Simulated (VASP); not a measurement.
**YPt3: relaxation of cell and atoms with PBEsol**

The system is YPt3.

```
CELL_PARAMETERS angstrom
4.06900 0.00000 0.00000
0.00000 4.06900 0.00000
0.00000 0.00000 4.06900
ATOMIC_POSITIONS crystal
Y 0.00000 0.00000 0.00000
Pt 0.00000 0.50000 0.50000
Pt 0.50000 0.00000 0.50000
Pt 0.50000 0.50000 0.00000
```

```
Program                : VASP 6.6.1
Task                   : relaxation of cell and atoms
Functional             : PBEsol
Potentials or basis    : VASP PAW PBE potentials, release 64 (Y_sv, Pt)
Cutoff                 : 600 eV
k mesh                 : 6 × 6 × 6
Occupations            : fermi-dirac, width 0.1 eV
Spin                   : no spin polarisation
Dipole correction      : no
Further INCAR settings : ALGO = Normal; EDIFF = 1e-07; IBRION = 2; EDIFFG = -0.03; NSW = 80; ISIF = 3
```

The relaxed volume is 16.75 Å³/atom, the relaxed cell is a = 4.061 Å, b = 4.061 Å, c = 4.061 Å, α = 90.00°, β = 90.00°, γ = 90.00° and the space group after relaxing (to 0.05 Å) is Pm-3m (No. 221). The energy gained by relaxing is 0.3 meV/atom and the ionic steps are 3. The pressure after relaxing is 0.0 GPa. The band gap on the k mesh is none (metal or under the smearing width).

The path:
```csv
step,energy change (eV),largest force (eV/Å),pressure (GPa),volume (Å³)
1,0.0000,0.0000,-1.12,67.37
2,0.0040,0.0000,2.30,66.23
3,-0.0014,0.0000,0.00,66.98
```

Final structure:
```
Y Pt
1.0
     4.06124    0.00000    0.00000
     0.00000    4.06124    0.00000
     0.00000    0.00000    4.06124
Y Pt
1 3
Direct
  0.00000 0.00000 0.00000
  0.00000 0.50000 0.50000
  0.50000 0.00000 0.50000
  0.50000 0.50000 0.00000
```

Levels at points of the mesh, in eV from the Fermi level:
| k point | band 19 | band 20 | band 21 | band 22 | band 23 | band 24 |
| --- | --- | --- | --- | --- | --- | --- |
| (0.00, 0.00, 0.00) | 0.41 | 0.41 | 2.88 | 2.88 | 2.88 | 4.11 |
| (0.50, 0.00, 0.00) | -1.80 | -0.76 | 0.42 | 2.29 | 2.29 | 3.50 |
| (0.50, 0.50, 0.00) | -1.64 | -1.48 | -1.07 | 1.87 | 1.87 | 3.29 |
| (0.50, 0.50, 0.50) | 0.00 | 0.00 | 1.36 | 1.36 | 1.36 | 2.76 |

It took 55 s on 1 thread of Intel(R) Xeon(R) 6975P-C (Granite Rapids), with other jobs on the host, peak memory 0.23 GiB.

Caveat: the PAW data sets were made with another functional, which shifts forces and pressure a little. The run has no spin-orbit coupling, so splittings on Pt are missing.
